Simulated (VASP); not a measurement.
# HfO2 with LDA: from relaxation to properties, part 8 of 8

What structure does HfO2 take at this level, and what are its properties? The start is a cell from a database of measured crystal structures.

VASP 6.6.1, plane waves and PAW; the level of theory is named at each step.

So far, gap on the k-mesh (eV): step 2 (relaxing cell and atoms (LDA)) 3.99; step 6 (density of states (LDA)) 3.96; step 7 (vibrations at Γ (LDA)) 3.99.

## Step 10: Total energy, forces and stress (LDA), changed input

This step: LDA; plane waves and PAW (Hf_pv, O) (VASP 6.6.1).

A single point gives energy, forces and stress at these settings. Some settings are moved from the usual, to see what they do.

INCAR reads:

```
SYSTEM = HfO2
PREC = Accurate
ENCUT = 520
EDIFF = 1E-06
NELM = 100
ISMEAR = 0
SIGMA = 0.05
LREAL = On
ALGO = Normal
GGA = CA
NBANDS = 56
LASPH = .TRUE.
LORBIT = 11
LWAVE = .FALSE.
LCHARG = .FALSE.
KPAR = 8
ISIF = 2
ISYM = -1
NELECT = 88.1
```

POSCAR reads:

```
HfO2
1.0
    5.0336813413      0.0000000000     -0.0097849108
    0.0000000000      5.1235478694      0.0000000000
   -0.8545688471      0.0000000000      5.1268384580
Hf O
4 8
Direct
    0.2778888584      0.0425467018      0.2080372774
    0.7221111416      0.5425467018      0.2919627226
    0.7221111416      0.9574532982      0.7919627226
    0.2778888584      0.4574532982      0.7080372774
    0.4463862549      0.7584811642      0.4815818632
    0.5536137451      0.2584811642      0.0184181368
    0.5536137451      0.2415188358      0.5184181368
    0.4463862549      0.7415188358      0.9815818632
    0.0728063666      0.3405070174      0.3380925450
    0.9271936334      0.8405070174      0.1619074550
    0.9271936334      0.6594929826      0.6619074550
    0.0728063666      0.1594929826      0.8380925450
```

KPOINTS reads:

```
Automatic mesh
0
Gamma
5 5 5
0 0 0
```

The projector-augmented-wave data sets are Hf_pv and O (LDA family, release 64).

Started as:

```
mpirun -np 8 vasp_std
```

Output:

```text
[... set-up lines as in an earlier step ...]
 entering main loop
       N       E                     dE             d eps       ncg     rms          rms(c)
DAV:   1     0.552473276204E+03    0.55247E+03   -0.50364E+04 14000   0.158E+03
DAV:   2    -0.116851003239E+03   -0.66932E+03   -0.64863E+03 17600   0.403E+02
DAV:   3    -0.150543478092E+03   -0.33692E+02   -0.33542E+02 16544   0.830E+01
DAV:   4    -0.150963906316E+03   -0.42043E+00   -0.41938E+00 17424   0.101E+01
DAV:   5    -0.150970736452E+03   -0.68301E-02   -0.68268E-02 16784   0.117E+00BRMIX: very serious problems
 the old and the new charge density differ
 old charge density:    88.00000 new   88.10000
BRMIX: very serious problems
 the old and the new charge density differ
 old charge density:    88.00000 new   88.10000
BRMIX: very serious problems
 the old and the new charge density differ
 old charge density:    88.00000 new   88.10000
BRMIX: very serious problems
 the old and the new charge density differ
 old charge density:    88.00000 new   88.10000
BRMIX: very serious problems
 the old and the new charge density differ
 old charge density:    88.00000 new   88.10000
BRMIX: very serious problems
 the old and the new charge density differ
 old charge density:    88.00000 new   88.10000
BRMIX: very serious problems
 the old and the new charge density differ
 old charge density:    88.00000 new   88.10000
BRMIX: very serious problems
 the old and the new charge density differ
 old charge density:    88.00000 new   88.10000
    0.104E+02
DAV:   6    -0.130584897567E+03    0.20386E+02   -0.10380E+02 15464   0.412E+01    0.922E+01
DAV:   7    -0.130140053590E+03    0.44484E+00   -0.49284E+00 17128   0.105E+01    0.610E+01
DAV:   8    -0.130037287138E+03    0.10277E+00   -0.76351E-01 15704   0.474E+00    0.211E+01
DAV:   9    -0.129952087486E+03    0.85200E-01   -0.31220E-01 16016   0.272E+00    0.479E+00
DAV:  10    -0.129949883456E+03    0.22040E-02   -0.16991E-02 17384   0.629E-01    0.152E+00
DAV:  11    -0.129949715176E+03    0.16828E-03   -0.34030E-03 16512   0.339E-01    0.928E-01
DAV:  12    -0.129949695804E+03    0.19372E-04   -0.69871E-04 16456   0.134E-01    0.353E-01
DAV:  13    -0.129949677954E+03    0.17850E-04   -0.13016E-04 16040   0.572E-02    0.105E-01
DAV:  14    -0.129949672582E+03    0.53714E-05   -0.28195E-05 16528   0.276E-02    0.271E-02
DAV:  15    -0.129949672633E+03   -0.50299E-07   -0.39590E-06 14952   0.902E-03
   1 F= -.12994967E+03 E0= -.12994889E+03  d E =-.156124E-02
```

It took 81 s on 8 MPI ranks of Intel Xeon 6975P-C (Granite Rapids), shared host; peak memory 4.8 GiB.

OUTCAR, selected parts (step 10):

```text
NELECT = 88.1

 ion  position               nearest neighbor table
   1  0.278  0.043  0.208-   9 2.02  10 2.03   5 2.11  12 2.11   6 2.14   8 2.19   7 2.20   3 3.27
                             4 3.36   4 3.36   2 3.38   2 3.38   3 3.39   3 3.48   2 3.87   2 3.87
   2  0.722  0.543  0.292-  10 2.02   9 2.03   6 2.11  11 2.11   5 2.14   7 2.19   8 2.20   4 3.27
                             3 3.36   3 3.36   1 3.38   1 3.38   4 3.39   4 3.48   1 3.87   1 3.87
   3  0.722  0.957  0.792-  11 2.02  12 2.03   7 2.11  10 2.11   8 2.14   6 2.19   5 2.20   1 3.27
                             2 3.36   2 3.36   4 3.38   4 3.38   1 3.39   1 3.48   4 3.87   4 3.87
   4  0.278  0.457  0.708-  12 2.02  11 2.03   8 2.11   9 2.11   7 2.14   5 2.19   6 2.20   2 3.27
                             1 3.36   1 3.36   3 3.38   3 3.38   2 3.39   2 3.48   3 3.87   3 3.87
   5  0.446  0.758  0.482-   1 2.11   2 2.14   4 2.19   3 2.20
   6  0.554  0.258  0.018-   2 2.11   1 2.14   3 2.19   4 2.20
   7  0.554  0.242  0.518-   3 2.11   4 2.14   2 2.19   1 2.20
   8  0.446  0.742  0.982-   4 2.11   3 2.14   1 2.19   2 2.20
   9  0.073  0.341  0.338-   1 2.02   2 2.03   4 2.11
  10  0.927  0.841  0.162-   2 2.02   1 2.03   3 2.11
  11  0.927  0.659  0.662-   3 2.02   4 2.03   2 2.11
  12  0.073  0.159  0.838-   4 2.02   3 2.03   1 2.11

   k-points           NKPTS =    125   k-points in BZ     NKDIM =    125   number of bands    NBANDS=     56

 E-fermi :   7.6960

 k-point     1 :       0.0000    0.0000    0.0000
  band No.  band energies     occupation
    ...
     40       2.0860      2.00000
     41       2.6289      2.00000
     42       2.7178      2.00000
     43       3.0508      2.00000
     44       3.2542      2.00000
     45       7.8339      0.00010
     46       8.7031      0.00000
     47       8.8350      0.00000
     48       8.9813      0.00000
     49       9.0240      0.00000
    ...

  Total       -3.5875641      0.5934540      0.6658659     -0.0000045      0.0000037      1.5519272
  in kB      -43.4855373      7.1933676      8.0710856     -0.0000551      0.0000454     18.8112007
  external PRESSURE =      -9.4070280 kB  Pullay stress =       0.0000000 kB

 POSITION                                       TOTAL-FORCE (eV/Angst)
 -----------------------------------------------------------------------------------
      1.22102      0.21799      1.06385        -0.209596     -1.240477      1.679588
      3.38538      2.77976      1.48978         0.209594     -1.240477     -1.679588
      2.95809      4.90556      4.05320         0.209595      1.240477     -1.679588
      0.79374      2.34378      3.62727        -0.209595      1.240476      1.679589
      1.83542      3.88611      2.46462        -0.024074      0.001854      0.002293
      2.77098      1.32434      0.08901         0.024074      0.001855     -0.002294
      2.34369      1.23743      2.65243         0.024074     -0.001854     -0.002294
      1.40814      3.79921      5.02804        -0.024074     -0.001854      0.002295
      0.07756      1.74460      1.73263         0.050468      0.006879      0.068413
      4.52884      4.30638      0.82100        -0.050467      0.006879     -0.068411
      4.10155      3.37894      3.38442        -0.050467     -0.006879     -0.068412
     -0.34972      0.81717      4.29605         0.050469     -0.006879      0.068411
 -----------------------------------------------------------------------------------
    total drift:                                0.000001      0.000002     -0.000003

  FREE ENERGIE OF THE ION-ELECTRON SYSTEM (eV)
  ---------------------------------------------------
  free  energy   TOTEN  =      -129.9496726325 eV

  energy  without entropy=     -129.9481113919  energy(sigma->0) =     -129.94889201

[... 3 parts as in an earlier step ...]

[... 9 further parts left out ...]
```

The run converged; its settings lie outside those of the reference runs, so its numbers are set aside.

Settings moved from the usual: ISYM = -1, LREAL = On and NELECT = 88.1.

NELECT differs from the neutral count, so the cell is charged against a uniform background: another system, not a numerical setting. ISYM = -1 switches symmetry off, which costs time and should not change a single point.

## Step 11: Results

- relaxed volume: 11.01 Å³/atom
- relaxed conventional cell a, b, c: 5.034, 5.124, 5.198 Å; angles 90.0, 99.6, 90.0°
- space group after relaxing, within 0.02 Å: P2_1/c (No. 14)
- band gap: 3.93 eV, indirect (least direct gap of that run 4.01 eV)
- gap among the points of the DOS mesh alone, an upper bound: 3.96 eV
- electronic dielectric constant, mean: 4.92
- ionic part of the static dielectric constant, mean: 12.0
- highest zone-centre mode: 783 cm⁻¹
- band gap (LDA + SOC): 3.91 eV, indirect (least direct gap of that run 3.99 eV)
- band gap (TB-mBJ): 5.73 eV, indirect (least direct gap of that run 5.80 eV)

**Reading.** With LDA, HfO2 relaxes to 11.01 Å³/atom in space group P2_1/c (held by the symmetry of the run) and has an indirect gap of 3.93 eV. Against the listed cell the volume lies -4.5 % (a -1.6 %, b -1.2 %, c -1.6 %). Vibrations at Γ (LDA): The strongest infrared line lies at 329 cm⁻¹, followed by 411 and 366. Vibrations at Γ (LDA): The highest mode saved in this list at Γ, 783.3 cm⁻¹, is mostly motion of O (99 % of the kinetic energy). Band structure (LDA + SOC): The path shows an indirect gap of 3.91 eV (valence top at Γ, conduction bottom at X). The least direct gap is 3.99 eV. Band structure (TB-mBJ): On this path the gap is indirect, 5.73 eV, with the valence top at Γ and the conduction bottom at X. The least direct gap is 5.80 eV. The other levels ran on the cell relaxed with LDA, and without spin-orbit coupling unless named. Semilocal functionals usually underestimate gaps. Modes at Γ alone can't show that the crystal is stable at other wave vectors, and the LO-TO splitting is not included. No search among competing phases was made, and a listed structure need not be the one stable at ambient conditions. All values are for a static lattice at zero temperature.

[Lines on the potential files, build, host, timing and source positions are cut from VASP's logs without a mark.]

[Logs are printed without paths, hosts, clocks, repeated set-up lines and the standing remarks that a program may print on its own settings, such as how far it seeks lower states.]

[Hosts, paths, dates, database ids (printed as entryN), source tags and the programs' standing remarks are cut or masked in the printed files.]

[A measured line is paired with the nearest computed mode of its activity, which favours agreement.]

[In band tables of VASP the shares of atoms and orbitals are scaled to a sum of 1 inside the atoms' spheres.]
